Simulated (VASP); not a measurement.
# SmS (Fm-3m) in VASP: settings compared

SmS is run at these levels: LDA+U, PBEsol+U; tasks: single point, relaxation of cell and atoms.

Everything below comes from runs of VASP 6.6.1. Logs are shortened: lines on timing, memory, paths and dates and some standing lists are left out, and cuts for length are marked.

**1. The cell of the first run**

The structure is cubic, space group Fm-3m (No. 225). Conventional cell: a = 5.967 Å, b = 5.967 Å, c = 5.967 Å, α = 90.00°, β = 90.00°, γ = 90.00°. Within 3.9 Å of Sm (site symmetry m-3m) lie 6 S at 2.98 Å. S (site symmetry m-3m) has 6 Sm at 2.98 Å within 3.9 Å.

**2. Single point, LDA+U, collinear spin, ferromagnetic start**

INCAR

```
SYSTEM = SmS
PREC = Accurate
ENCUT = 520
EDIFF = 1E-7
ISMEAR = 0
SIGMA = 0.05
LREAL = .False.
LASPH = .True.
NELM = 150
ALGO = Normal
ISIF = 2
LWAVE = .False.
LCHARG = .True.
ISPIN = 2
MAGMOM = 5 0
LORBIT = 11
LMAXMIX = 6
LDAU = .True.
LDAUTYPE = 2
LDAUL = 3 -1
LDAUU = 6 0
LDAUJ = 0 0
LDAUPRINT = 1
GGA = CA
LELF = .True.
LVHAR = .True.
NBANDS = 22
```

KPOINTS

```
regular mesh
0
Gamma
  6 6 6
  0 0 0
```

POSCAR

```
SmS
1.0
    0.0000000000      2.9835000000      2.9835000000
    2.9835000000      0.0000000000      2.9835000000
    2.9835000000      2.9835000000      0.0000000000
Sm S
1 1
Direct
    0.5000000000      0.5000000000      0.5000000000
    0.0000000000      0.0000000000      0.0000000000
```

Potentials or basis: VASP PAW PBE potentials, release 64 (Sm, S).

The run is started by

```console
$ cat potpaw_PBE.64/Sm/POTCAR potpaw_PBE.64/S/POTCAR > POTCAR
$ mpirun -np 1 vasp_std > vasp.out
```

OUTCAR:

```text
SYSTEM = SmS
   PREC = Accurate
   ENCUT = 520
   EDIFF = 1E-7
   ISMEAR = 0
   LREAL = .False.
   LASPH = .True.
   NELM = 150
   ISIF = 2
   ISPIN = 2
   LORBIT = 11
   GGA = CA

 ion  position               nearest neighbor table
   1  0.500  0.500  0.500-   2 2.98   2 2.98   2 2.98   2 2.98   2 2.98   2 2.98
   2  0.000  0.000  0.000-   1 2.98   1 2.98   1 2.98   1 2.98   1 2.98   1 2.98

  LATTYP: Found a face centered cubic cell.
 ALAT       =     5.9670000000

  Lattice vectors:

 A1 = (   0.0000000000,   2.9835000000,   2.9835000000)
 A2 = (   2.9835000000,   0.0000000000,   2.9835000000)
 A3 = (   2.9835000000,   2.9835000000,   0.0000000000)

Analysis of symmetry for initial positions (statically):
=====================================================================
 Subroutine PRICEL returns:
 Original cell was already a primitive cell.

 Routine SETGRP: Setting up the symmetry group for a
 face centered cubic supercell.

 Subroutine GETGRP returns: Found 48 space group operations
 (whereof 48 operations were pure point group operations)
 out of a pool of 48 trial point group operations.

The static configuration has the point symmetry O_h .

Analysis of symmetry for dynamics (positions and initial velocities):
=====================================================================
 Subroutine PRICEL returns:
 Original cell was already a primitive cell.

 Routine SETGRP: Setting up the symmetry group for a
 face centered cubic supercell.

 Subroutine GETGRP returns: Found 48 space group operations
 (whereof 48 operations were pure point group operations)
 out of a pool of 48 trial point group operations.

The dynamic configuration has the point symmetry O_h .

Analysis of structural, dynamic, and magnetic symmetry:
=====================================================================
 Subroutine PRICEL returns:
 Original cell was already a primitive cell.

 Routine SETGRP: Setting up the symmetry group for a
 face centered cubic supercell.

 Subroutine GETGRP returns: Found 48 space group operations
 (whereof 48 operations were pure point group operations)
 out of a pool of 48 trial point group operations.

The overall configuration has the point symmetry O_h .

 Subroutine INISYM returns: Found 48 space group operations
 (whereof 48 operations are pure point group operations),
 and found     1 'primitive' translations

----------------------------------------------------------------------------------------

                                     Primitive cell

  volume of cell :      53.1139

  direct lattice vectors                    reciprocal lattice vectors
     0.000000000  2.983500000  2.983500000    -0.167588403  0.167588403  0.167588403
     2.983500000  0.000000000  2.983500000     0.167588403 -0.167588403  0.167588403
     2.983500000  2.983500000  0.000000000     0.167588403  0.167588403 -0.167588403
[... 115 lines left out ...]
   NGX = 15   NGY = 15   NGZ = 15

atom =   1  type =  1  l = 3

 onsite density matrix

spin component  1

  0.7272  0.0000 -0.1935  0.0000 -0.0000 -0.0000  0.0000
  0.0000  0.9767  0.0000 -0.0000 -0.0000 -0.0000 -0.0000
 -0.1935  0.0000  0.8271  0.0000 -0.0000 -0.0000  0.0000
  0.0000 -0.0000  0.0000  0.5773  0.0000 -0.0000 -0.0000
 -0.0000 -0.0000 -0.0000  0.0000  0.8271 -0.0000  0.1935
 -0.0000 -0.0000 -0.0000 -0.0000 -0.0000  0.9769 -0.0000
  0.0000 -0.0000  0.0000 -0.0000  0.1935 -0.0000  0.7272

spin component  2

  0.0021 -0.0000  0.0010 -0.0000  0.0000 -0.0000  0.0000
 -0.0000  0.0000 -0.0000  0.0000  0.0000  0.0000  0.0000
  0.0010 -0.0000  0.0016 -0.0000  0.0000  0.0000 -0.0000
 -0.0000  0.0000 -0.0000  0.0029  0.0000 -0.0000  0.0000
  0.0000  0.0000  0.0000  0.0000  0.0016  0.0000 -0.0010
 -0.0000  0.0000  0.0000 -0.0000  0.0000  0.0008  0.0000
  0.0000  0.0000 -0.0000  0.0000 -0.0010  0.0000  0.0021

 occupancies and eigenvectors

  o =  0.0000  v =  0.0000  0.0000  0.0000  0.0000  0.0000  0.0000  0.0000  0.0000  1.0000 -0.0000 -0.0000 -0.0000 -0.0000 -0.0000      0.0000  0.0000  0.0000  0.0000  0.0000  0.0000  0.0000  0.0000  0.0000  0.0000  0.0000  0.0000  0.0000  0.0000
  o =  0.0008  v =  0.0000  0.0000  0.0000  0.0000  0.0000  0.0000  0.0000 -0.0015 -0.0000  0.0020 -0.0000  0.0007 -1.0000  0.0006      0.0000  0.0000  0.0000  0.0000  0.0000  0.0000  0.0000  0.0000  0.0000  0.0000  0.0000  0.0000  0.0000  0.0000
  o =  0.0008  v =  0.0000  0.0000  0.0000  0.0000  0.0000  0.0000  0.0000  0.6123 -0.0000 -0.7905  0.0000 -0.0087 -0.0025 -0.0068      0.0000  0.0000  0.0000  0.0000  0.0000  0.0000  0.0000  0.0000  0.0000  0.0000  0.0000  0.0000  0.0000  0.0000
  o =  0.0008  v =  0.0000  0.0000  0.0000  0.0000  0.0000  0.0000  0.0000  0.0068  0.0000 -0.0087 -0.0000  0.7905  0.0009  0.6123      0.0000  0.0000  0.0000  0.0000  0.0000  0.0000  0.0000  0.0000  0.0000  0.0000  0.0000  0.0000  0.0000  0.0000
  o =  0.0029  v =  0.0000  0.0000  0.0000  0.0000  0.0000  0.0000  0.0000  0.7905 -0.0000  0.6123  0.0088 -0.0057  0.0000  0.0074      0.0000  0.0000  0.0000  0.0000  0.0000  0.0000  0.0000  0.0000  0.0000  0.0000  0.0000  0.0000  0.0000  0.0000
  o =  0.0029  v =  0.0000  0.0000  0.0000  0.0000  0.0000  0.0000  0.0000 -0.0072 -0.0000 -0.0056 -0.0322 -0.6120 -0.0000  0.7901      0.0000  0.0000  0.0000  0.0000  0.0000  0.0000  0.0000  0.0000  0.0000  0.0000  0.0000  0.0000  0.0000  0.0000
  o =  0.0029  v =  0.0000  0.0000  0.0000  0.0000  0.0000  0.0000  0.0000 -0.0072  0.0000 -0.0056  0.9994 -0.0197 -0.0000  0.0254      0.0000  0.0000  0.0000  0.0000  0.0000  0.0000  0.0000  0.0000  0.0000  0.0000  0.0000  0.0000  0.0000  0.0000
  o =  0.5773  v =  0.0022  0.0000  0.0017 -0.9969  0.0484  0.0000 -0.0625  0.0000  0.0000  0.0000  0.0000  0.0000  0.0000  0.0000      0.0000  0.0000  0.0000  0.0000  0.0000  0.0000  0.0000  0.0000  0.0000  0.0000  0.0000  0.0000  0.0000  0.0000
  o =  0.5773  v = -0.0032 -0.0000 -0.0025 -0.0791 -0.6104  0.0000  0.7881  0.0000  0.0000  0.0000  0.0000  0.0000  0.0000  0.0000      0.0000  0.0000  0.0000  0.0000  0.0000  0.0000  0.0000  0.0000  0.0000  0.0000  0.0000  0.0000  0.0000  0.0000
  o =  0.5773  v =  0.7906  0.0000  0.6124  0.0025 -0.0026  0.0000  0.0034  0.0000  0.0000  0.0000  0.0000  0.0000  0.0000  0.0000      0.0000  0.0000  0.0000  0.0000  0.0000  0.0000  0.0000  0.0000  0.0000  0.0000  0.0000  0.0000  0.0000  0.0000
  o =  0.9767  v =  0.0000  1.0000 -0.0000  0.0000  0.0000  0.0000  0.0000  0.0000  0.0000  0.0000  0.0000  0.0000  0.0000  0.0000      0.0000  0.0000  0.0000  0.0000  0.0000  0.0000  0.0000  0.0000  0.0000  0.0000  0.0000  0.0000  0.0000  0.0000
  o =  0.9769  v =  0.0000  0.0000  0.0000  0.0000  0.3510 -0.8960  0.2719  0.0000  0.0000  0.0000  0.0000  0.0000  0.0000  0.0000      0.0000  0.0000  0.0000  0.0000  0.0000  0.0000  0.0000  0.0000  0.0000  0.0000  0.0000  0.0000  0.0000  0.0000
  o =  0.9769  v =  0.0000 -0.0000 -0.0000  0.0000  0.7084  0.4440  0.5487  0.0000  0.0000  0.0000  0.0000  0.0000  0.0000  0.0000      0.0000  0.0000  0.0000  0.0000  0.0000  0.0000  0.0000  0.0000  0.0000  0.0000  0.0000  0.0000  0.0000  0.0000
  o =  0.9769  v =  0.6124 -0.0000 -0.7906  0.0000 -0.0000 -0.0000  0.0000  0.0000  0.0000  0.0000  0.0000  0.0000  0.0000  0.0000      0.0000  0.0000  0.0000  0.0000  0.0000  0.0000  0.0000  0.0000  0.0000  0.0000  0.0000  0.0000  0.0000  0.0000

 number of electron      22.0000003 magnetization       5.9208028

 Free energy of the ion-electron system (eV)
  ---------------------------------------------------
  ext. energy  EPLUGINS =         0.00000000
  ---------------------------------------------------
  free energy    TOTEN  =       -15.83761034 eV

  energy without entropy =      -15.82090060  energy(sigma->0) =      -15.82925547

 E-fermi :   4.0491     XC(G=0):  -9.9974

 val. band max:        4.0464706819   @ k =  -0.3333   0.3333   0.0000
 cond. band min:       4.0613045015   @ k =   0.3333   0.0000   0.0000
 fundamental gap:      0.0148338196
 Fermi energy:         4.0490588947

 spin component 1

 k-point     1 :       0.0000    0.0000    0.0000
  band No.  band energies     occupation
      1     -35.4225      1.00000
      2     -15.1724      1.00000
      3     -15.1724      1.00000
      4     -15.1724      1.00000
      5      -9.2781      1.00000
      6       1.3312      1.00000
[... 389 lines left out ...]
     21       9.6648      0.00000
     22      11.7893      0.00000
 Fermi energy:         4.0490588947

 spin component 2

 k-point     1 :       0.0000    0.0000    0.0000
  band No.  band energies     occupation
      1     -33.0382      1.00000
      2     -13.3681      1.00000
      3     -13.3681      1.00000
      4     -13.3681      1.00000
      5      -9.2613      1.00000
      6       1.5699      1.00000
[... 389 lines left out ...]
     21      11.2861      0.00000
     22      12.8151      0.00000

------------------------ aborting loop because EDIFF is reached ----------------------------------------

  FORCE on cell =-STRESS in cart. coord.  units (eV):
  Direction    XX          YY          ZZ          XY          YZ          ZX
  --------------------------------------------------------------------------------------
  -------------------------------------------------------------------------------------
  Total       -2.2396747     -2.2396747     -2.2396747      0.0000000     -0.0000000      0.0000000
  in kB      -67.5596513    -67.5596513    -67.5596513      0.0000000     -0.0000000      0.0000000
  external PRESSURE =     -67.5596513 kB  Pullay stress =       0.0000000 kB

 VOLUME and BASIS-vectors are now :
 -----------------------------------------------------------------------------
  energy-cutoff  :      520.00
  volume of cell :       53.11
      direct lattice vectors                 reciprocal lattice vectors
     0.000000000  2.983500000  2.983500000    -0.167588403  0.167588403  0.167588403
     2.983500000  0.000000000  2.983500000     0.167588403 -0.167588403  0.167588403
     2.983500000  2.983500000  0.000000000     0.167588403  0.167588403 -0.167588403

 POSITION                                       TOTAL-FORCE (eV/Angst)
 -----------------------------------------------------------------------------------
      2.98350      2.98350      2.98350         0.000000      0.000000     -0.000000
      0.00000      0.00000      0.00000         0.000000      0.000000      0.000000
 -----------------------------------------------------------------------------------
    total drift:                               -0.000000     -0.000000      0.000000

  FREE ENERGIE OF THE ION-ELECTRON SYSTEM (eV)
  ---------------------------------------------------
  free  energy   TOTEN  =       -15.8376103440 eV

  energy  without entropy=      -15.8209006022  energy(sigma->0) =      -15.82925547

 total charge

# of ion       s       p       d       f       tot
--------------------------------------------------
    1        2.012   5.632   0.319   5.643  13.607
    2        1.308   2.391   0.000   0.000   3.700
--------------------------------------------------
tot          3.320   8.023   0.319   5.643  17.306

 magnetization (x)

# of ion       s       p       d       f       tot
--------------------------------------------------
    1       -0.012  -0.071   0.072   5.622   5.611
    2       -0.006  -0.056   0.000   0.000  -0.062
--------------------------------------------------
tot         -0.018  -0.127   0.072   5.622   5.549
```

Wall time 35 s (1 thread of AMD EPYC 9R45 (Zen 5), shared host); peak memory 0.16 GiB.

What came out:

```
Free energy                                           : -15.8376 eV
Pressure                                              : -6.8 GPa
Net moment                                            : 5.92 μB per cell
Site moments                                          : Sm +5.61; S -0.06 μB
Valence electrons inside the program's atomic spheres : Sm 13.61; S 3.70
```

Eigenvalues of the final occupation matrices:
```
    site  spin  trace                         eigenvalues
site 1 f     1   5.64  0.58 0.58 0.58 0.98 0.98 0.98 0.98
site 1 f     2   0.01  0.00 0.00 0.00 0.00 0.00 0.00 0.00
```

Caveat: the magnetic or orbital state may not be the lowest; the PAW data sets were made with another functional, which shifts forces and pressure a little; spin-orbit coupling is left out, which moves the levels of the heavy elements.

[end of part 1 of 3]
